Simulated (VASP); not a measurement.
## MnAs: a series over U

Aim: follow the moments and the gap of MnAs as U grows. The start is a cell from a database of measured crystal structures.

Calculated with VASP 6.6.1; PBEsol, spin-polarised from a ferromagnetic start; plane waves and PAW (As, Mn_pv), in the first sound run; inputs show where later runs differ.

This is a report of a sequence of runs, with most program output left out.

The database entry behind the starting cell differs from later determinations by our own check (0.1 to 0.3 % short, probably kX units), so it need not match the best structure at ambient conditions.

### Step 1. The structure

The structure is hexagonal, space group P6_3/mmc (No. 194). Conventional cell: a = 3.710 Å, b = 3.710 Å, c = 5.691 Å, α = 90.00°, β = 90.00°, γ = 120.00°. Nearest to As lie 6 Mn at 2.57 Å. Nearest to Mn lie 6 As at 2.57 Å and 2 Mn at 2.85 Å. Farther neighbours are not listed.

### Step 2. Series over U, start order fm, U 0

U penalises partly filled orbitals; repeating the run over U shows how far moments and gap depend on it.

INCAR

```
SYSTEM = MnAs
PREC = Accurate
ENCUT = 350
EDIFF = 1E-06
NELM = 150
ISMEAR = 0
SIGMA = 0.05
LREAL = .FALSE.
ALGO = Normal
GGA = PS
NBANDS = 27
ISPIN = 2
MAGMOM = 0 0 4 4
LASPH = .TRUE.
LMAXMIX = 4
LORBIT = 11
LWAVE = .FALSE.
LCHARG = .FALSE.
AMIX = 0.2
BMIX = 1E-04
AMIX_MAG = 0.8
BMIX_MAG = 1E-04
NEDOS = 1200
```

POSCAR

```
MnAs
1.0
    3.7100000000      0.0000000000      0.0000000000
   -1.8550000000      3.2129542480      0.0000000000
    0.0000000000      0.0000000000      5.6910000000
As Mn
2 2
Direct
    0.6666666667      0.3333333333      0.7500000000
    0.3333333333      0.6666666667      0.2500000000
    0.0000000000      0.0000000000      0.5000000000
    0.0000000000      0.0000000000      0.0000000000
```

KPOINTS

```
Automatic mesh
0
Gamma
5 5 3
0 0 0
```

The projector-augmented-wave data sets are As and Mn_pv (PBE family, release 64).

Run with:

```sh
$ mpirun -np 1 vasp_std
```

Run time: 13 s. Hardware: 1 MPI rank of Intel Xeon 6975P-C (Granite Rapids), shared host; peak memory 0.17 GiB.

The magnetic state follows from one typed start and may not be the lowest. The k-mesh is coarse for a metal. The PAW data sets were made with PBE, which is usual practice but a small mismatch for other functionals.

This step gave:

```yaml
electronic_cycles: 15
electrons: 36
free_energy_toten: -30.23 eV
energy_at_zero_smearing: -30.23 eV
fermi_energy: 6.607 eV
moment_of_the_cell_from_the_last_line_of_the_log: 6.389 μB
metallic: yes
```

Spin moment in the PAW sphere by atom:

| atom | spin moment in the PAW sphere (μB) |
| --- | --- |
| As1 | -0.11 |
| As2 | -0.11 |
| Mn3 | 3.21 |
| Mn4 | 3.21 |

Energy at zero smearing: -30.22755 eV.

### Step 3. Series over U, start order AFM, U 0

This step: PBEsol, spin-polarised from an antiferromagnetic start; plane waves and PAW (As, Mn_pv) (VASP 6.6.1).

INCAR: that of step 2 with these lines changed.

```diff
@@ -12,3 +12,3 @@
 ISPIN = 2
-MAGMOM = 0 0 4 4
+MAGMOM = 0 0 4 -4
 LASPH = .TRUE.
```

POSCAR is that of step 2.

KPOINTS is that of step 2.

Run with:

```sh
$ mpirun -np 1 vasp_std
```

It took 13 s on 1 MPI rank; peak memory 0.17 GiB.

This step gave:

```
free energy (TOTEN)     : -30.15 eV
energy at zero smearing : -30.15 eV
Fermi energy            : 6.590 eV
```

Spin moment in the PAW sphere by atom:

| atom | spin moment in the PAW sphere (μB) |
| --- | --- |
| As1 | 0.00 |
| As2 | 0.00 |
| Mn3 | 3.00 |
| Mn4 | -3.00 |

Energy at zero smearing: -30.15054 eV.

The run ends at a pressure of -11.14 GPa.

### Step 4. Series over U, start order fm, U 3

This step: PBEsol, DFT+U (Mn d 3 eV), spin-polarised from a ferromagnetic start; plane waves and PAW (As, Mn_pv) (VASP 6.6.1).

INCAR: that of step 3 with these lines changed.

```diff
@@ -12,3 +12,9 @@
 ISPIN = 2
-MAGMOM = 0 0 4 -4
+MAGMOM = 0 0 4 4
+LDAU = .TRUE.
+LDAUTYPE = 2
+LDAUL = -1 2
+LDAUU = 0 3
+LDAUJ = 0 0
+LDAUPRINT = 1
 LASPH = .TRUE.
```

POSCAR is that of step 3.

KPOINTS is that of step 3.

Run with:

```sh
$ mpirun -np 1 vasp_std
```

Run time: 12 s. Hardware: 1 MPI rank; peak memory 0.17 GiB.

A U on the itinerant d states of such a compound is hard to justify; it moves the bands at the Fermi level and favours large moments.

Energy at zero smearing: -26.68406 eV.

### Step 5. Series over U, start order AFM, U 3

This step: PBEsol, DFT+U (Mn d 3 eV), spin-polarised from an antiferromagnetic start; plane waves and PAW (As, Mn_pv) (VASP 6.6.1).

INCAR: that of step 4 with these lines changed.

```diff
@@ -12,3 +12,3 @@
 ISPIN = 2
-MAGMOM = 0 0 4 4
+MAGMOM = 0 0 4 -4
 LDAU = .TRUE.
```

POSCAR is that of step 4.

KPOINTS is that of step 4.

Run with:

```sh
$ mpirun -np 1 vasp_std
```

Elapsed: 13 s, on 1 MPI rank; peak memory 0.17 GiB.

Spin moment in the PAW sphere by atom:

| atom | spin moment in the PAW sphere (μB) |
| --- | --- |
| As1 | 0.00 |
| As2 | 0.00 |
| Mn3 | 3.90 |
| Mn4 | -3.90 |

Energy at zero smearing: -26.38072 eV.

The run ends at a pressure of 2.62 GPa.

### Step 6. Series over U, start order fm, U 4

This step: PBEsol, DFT+U (Mn d 4 eV), spin-polarised from a ferromagnetic start; plane waves and PAW (As, Mn_pv) (VASP 6.6.1).

INCAR: that of step 5 with these lines changed.

```diff
@@ -12,3 +12,3 @@
 ISPIN = 2
-MAGMOM = 0 0 4 -4
+MAGMOM = 0 0 4 4
 LDAU = .TRUE.
@@ -16,3 +16,3 @@
 LDAUL = -1 2
-LDAUU = 0 3
+LDAUU = 0 4
 LDAUJ = 0 0
```

POSCAR is that of step 5.

KPOINTS is that of step 5.

Run with:

```sh
$ mpirun -np 1 vasp_std
```

Run time: 13 s. Hardware: 1 MPI rank; peak memory 0.17 GiB.

Energy at zero smearing: -25.75958 eV.

The run ends at a pressure of 7.75 GPa.

### Step 7. Series over U, start order AFM, U 4

This step: PBEsol, DFT+U (Mn d 4 eV), spin-polarised from an antiferromagnetic start; plane waves and PAW (As, Mn_pv) (VASP 6.6.1).

INCAR: that of step 6 with these lines changed.

```diff
@@ -12,3 +12,3 @@
 ISPIN = 2
-MAGMOM = 0 0 4 4
+MAGMOM = 0 0 4 -4
 LDAU = .TRUE.
```

POSCAR is that of step 6.

KPOINTS is that of step 6.

Run with:

```sh
$ mpirun -np 1 vasp_std
```

The job ended after 13 s (1 MPI rank; peak memory 0.17 GiB).

Spin moment in the PAW sphere by atom:

| atom | spin moment in the PAW sphere (μB) |
| --- | --- |
| As1 | 0.00 |
| As2 | 0.00 |
| Mn3 | 4.06 |
| Mn4 | -4.06 |

Energy at zero smearing: -25.43040 eV.

The run ends at a pressure of 5.90 GPa.

### Step 8. Series over U, start order fm, U 4 (run 2)

This step: PBEsol, DFT+U (Mn d 4 eV), spin-polarised from a ferromagnetic start; plane waves and PAW (As, Mn_pv) (VASP 6.6.1).

INCAR: that of step 7 with these lines changed.

```diff
@@ -12,8 +12,8 @@
 ISPIN = 2
-MAGMOM = 0 0 4 -4
+MAGMOM = 0 0 4 4
 LDAU = .TRUE.
-LDAUTYPE = 2
+LDAUTYPE = 4
 LDAUL = -1 2
 LDAUU = 0 4
-LDAUJ = 0 0
+LDAUJ = 0 0.9
 LDAUPRINT = 1
```

POSCAR is that of step 7.

KPOINTS is that of step 7.

Run with:

```sh
$ mpirun -np 1 vasp_std
```

Run time: 14 s. Hardware: 1 MPI rank; peak memory 0.16 GiB.

Spin moment in the PAW sphere by atom:

| atom | spin moment in the PAW sphere (μB) |
| --- | --- |
| As1 | -0.12 |
| As2 | -0.12 |
| Mn3 | 3.76 |
| Mn4 | 3.76 |

Energy at zero smearing: -25.66920 eV.

The run ends at a pressure of 0.19 GPa.

### Step 9. Series over U, start order AFM, U 4 (run 2)

This step: PBEsol, DFT+U (Mn d 4 eV), spin-polarised from an antiferromagnetic start; plane waves and PAW (As, Mn_pv) (VASP 6.6.1).

INCAR: that of step 8 with these lines changed.

```diff
@@ -12,3 +12,3 @@
 ISPIN = 2
-MAGMOM = 0 0 4 4
+MAGMOM = 0 0 4 -4
 LDAU = .TRUE.
```

POSCAR is that of step 8.

KPOINTS is that of step 8.

Run with:

```sh
$ mpirun -np 1 vasp_std
```

Wall time 14 s (1 MPI rank); peak memory 0.17 GiB.

Energy at zero smearing: -25.38732 eV.

The run ends at a pressure of -0.08 GPa.

### Step 10. Series over U, start order fm, U 8

This step: PBEsol, DFT+U (Mn d 8 eV), spin-polarised from a ferromagnetic start; plane waves and PAW (As, Mn_pv) (VASP 6.6.1).

INCAR: that of step 9 with these lines changed.

```diff
@@ -12,8 +12,8 @@
 ISPIN = 2
-MAGMOM = 0 0 4 -4
+MAGMOM = 0 0 4 4
 LDAU = .TRUE.
-LDAUTYPE = 4
+LDAUTYPE = 2
 LDAUL = -1 2
-LDAUU = 0 4
-LDAUJ = 0 0.9
+LDAUU = 0 8
+LDAUJ = 0 0
 LDAUPRINT = 1
```

POSCAR is that of step 9.

KPOINTS is that of step 9.

Run with:

```sh
$ mpirun -np 1 vasp_std
```

Run time: 14 s. Hardware: 1 MPI rank; peak memory 0.17 GiB.

Energy at zero smearing: -22.93177 eV.

The run ends at a pressure of 15.90 GPa.

### Step 11. Series over U, start order AFM, U 8

This step: PBEsol, DFT+U (Mn d 8 eV), spin-polarised from an antiferromagnetic start; plane waves and PAW (As, Mn_pv) (VASP 6.6.1).

INCAR: that of step 10 with these lines changed.

```diff
@@ -12,3 +12,3 @@
 ISPIN = 2
-MAGMOM = 0 0 4 4
+MAGMOM = 0 0 4 -4
 LDAU = .TRUE.
```

POSCAR is that of step 10.

KPOINTS is that of step 10.

Run with:

```sh
$ mpirun -np 1 vasp_std
```

Run time: 14 s. Hardware: 1 MPI rank; peak memory 0.17 GiB.

Spin moment in the PAW sphere by atom:

| atom | spin moment in the PAW sphere (μB) |
| --- | --- |
| As1 | 0.00 |
| As2 | 0.00 |
| Mn3 | 4.48 |
| Mn4 | -4.48 |

Energy at zero smearing: -22.56783 eV.

The run ends at a pressure of 16.25 GPa.

### Step 12. Summary

This step: DFT+U series, PBEsol; plane waves and PAW (VASP 6.6.1).

This step runs nothing: it gathers the runs above.

Energies at different U are not comparable. U series, by row:

| U (eV) | J (eV) | LDAUTYPE | start | energy (eV/atom) | mean moment (μB) | gap on the mesh (eV) | pressure (GPa) |
| --- | --- | --- | --- | --- | --- | --- | --- |
| 0 | 0 | - | fm | -7.557 | 3.21 | 0 | -8.254 |
| 0 | 0 | - | afm | -7.538 | 3.005 | 0 | -11.14 |
| 3 | 0 | 2 | fm | -6.671 | 3.891 | 0 | 2.75 |
| 3 | 0 | 2 | afm | -6.595 | 3.898 | 0 | 2.622 |
| 4 | 0 | 2 | fm | -6.44 | 4.107 | 0 | 7.75 |
| 4 | 0 | 2 | afm | -6.358 | 4.058 | 0 | 5.896 |
| 4 | 0.9 | 4 | fm | -6.417 | 3.758 | 0 | 0.1941 |
| 4 | 0.9 | 4 | afm | -6.347 | 3.729 | 0 | -0.08169 |
| 8 | 0 | 2 | fm | -5.733 | 4.42 | 0 | 15.9 |
| 8 | 0 | 2 | afm | -5.642 | 4.478 | 0 | 16.25 |

### Step 13. Results

- U = 0 eV, J = 0 eV, fm start: mean size of the moments 3.21 μB
- U = 0 eV, J = 0 eV, afm start: mean size of the moments 3.00 μB
- U = 3 eV, J = 0 eV, fm start: mean size of the moments 3.89 μB
- U = 3 eV, J = 0 eV, afm start: mean size of the moments 3.90 μB
- U = 4 eV, J = 0 eV, fm start: mean size of the moments 4.11 μB
- U = 4 eV, J = 0 eV, afm start: mean size of the moments 4.06 μB
- U = 4 eV, J = 0.9 eV, fm start: mean size of the moments 3.76 μB
- U = 4 eV, J = 0.9 eV, afm start: mean size of the moments 3.73 μB
- U = 8 eV, J = 0 eV, fm start: mean size of the moments 4.42 μB
- U = 8 eV, J = 0 eV, afm start: mean size of the moments 4.48 μB

**Reading.** For the ferromagnetic start without J, from U = 0 to 8 eV the mean moment goes from 3.21 to 4.42 μB, the cell stays metallic, and the pressure goes from -8.3 to 15.9 GPa. A jump between neighbouring rows can also mean that the runs ended in different spin or orbital states. U acts inside the PAW spheres, so the same number means something else in a code with other projectors.

[Lines on the potential files, build, host, timing and source positions are cut from VASP's logs without a mark.]

[Logs are printed without paths, hosts, clocks, repeated set-up lines and the standing remarks that a program may print on its own settings, such as how far it seeks lower states.]

[Hosts, paths, dates, database ids (printed as entryN), source tags and the programs' standing remarks are cut or masked in the printed files.]

[Runs that stopped without an error message from VASP are left out.]

[In band tables of VASP the shares of atoms and orbitals are scaled to a sum of 1 inside the atoms' spheres.]
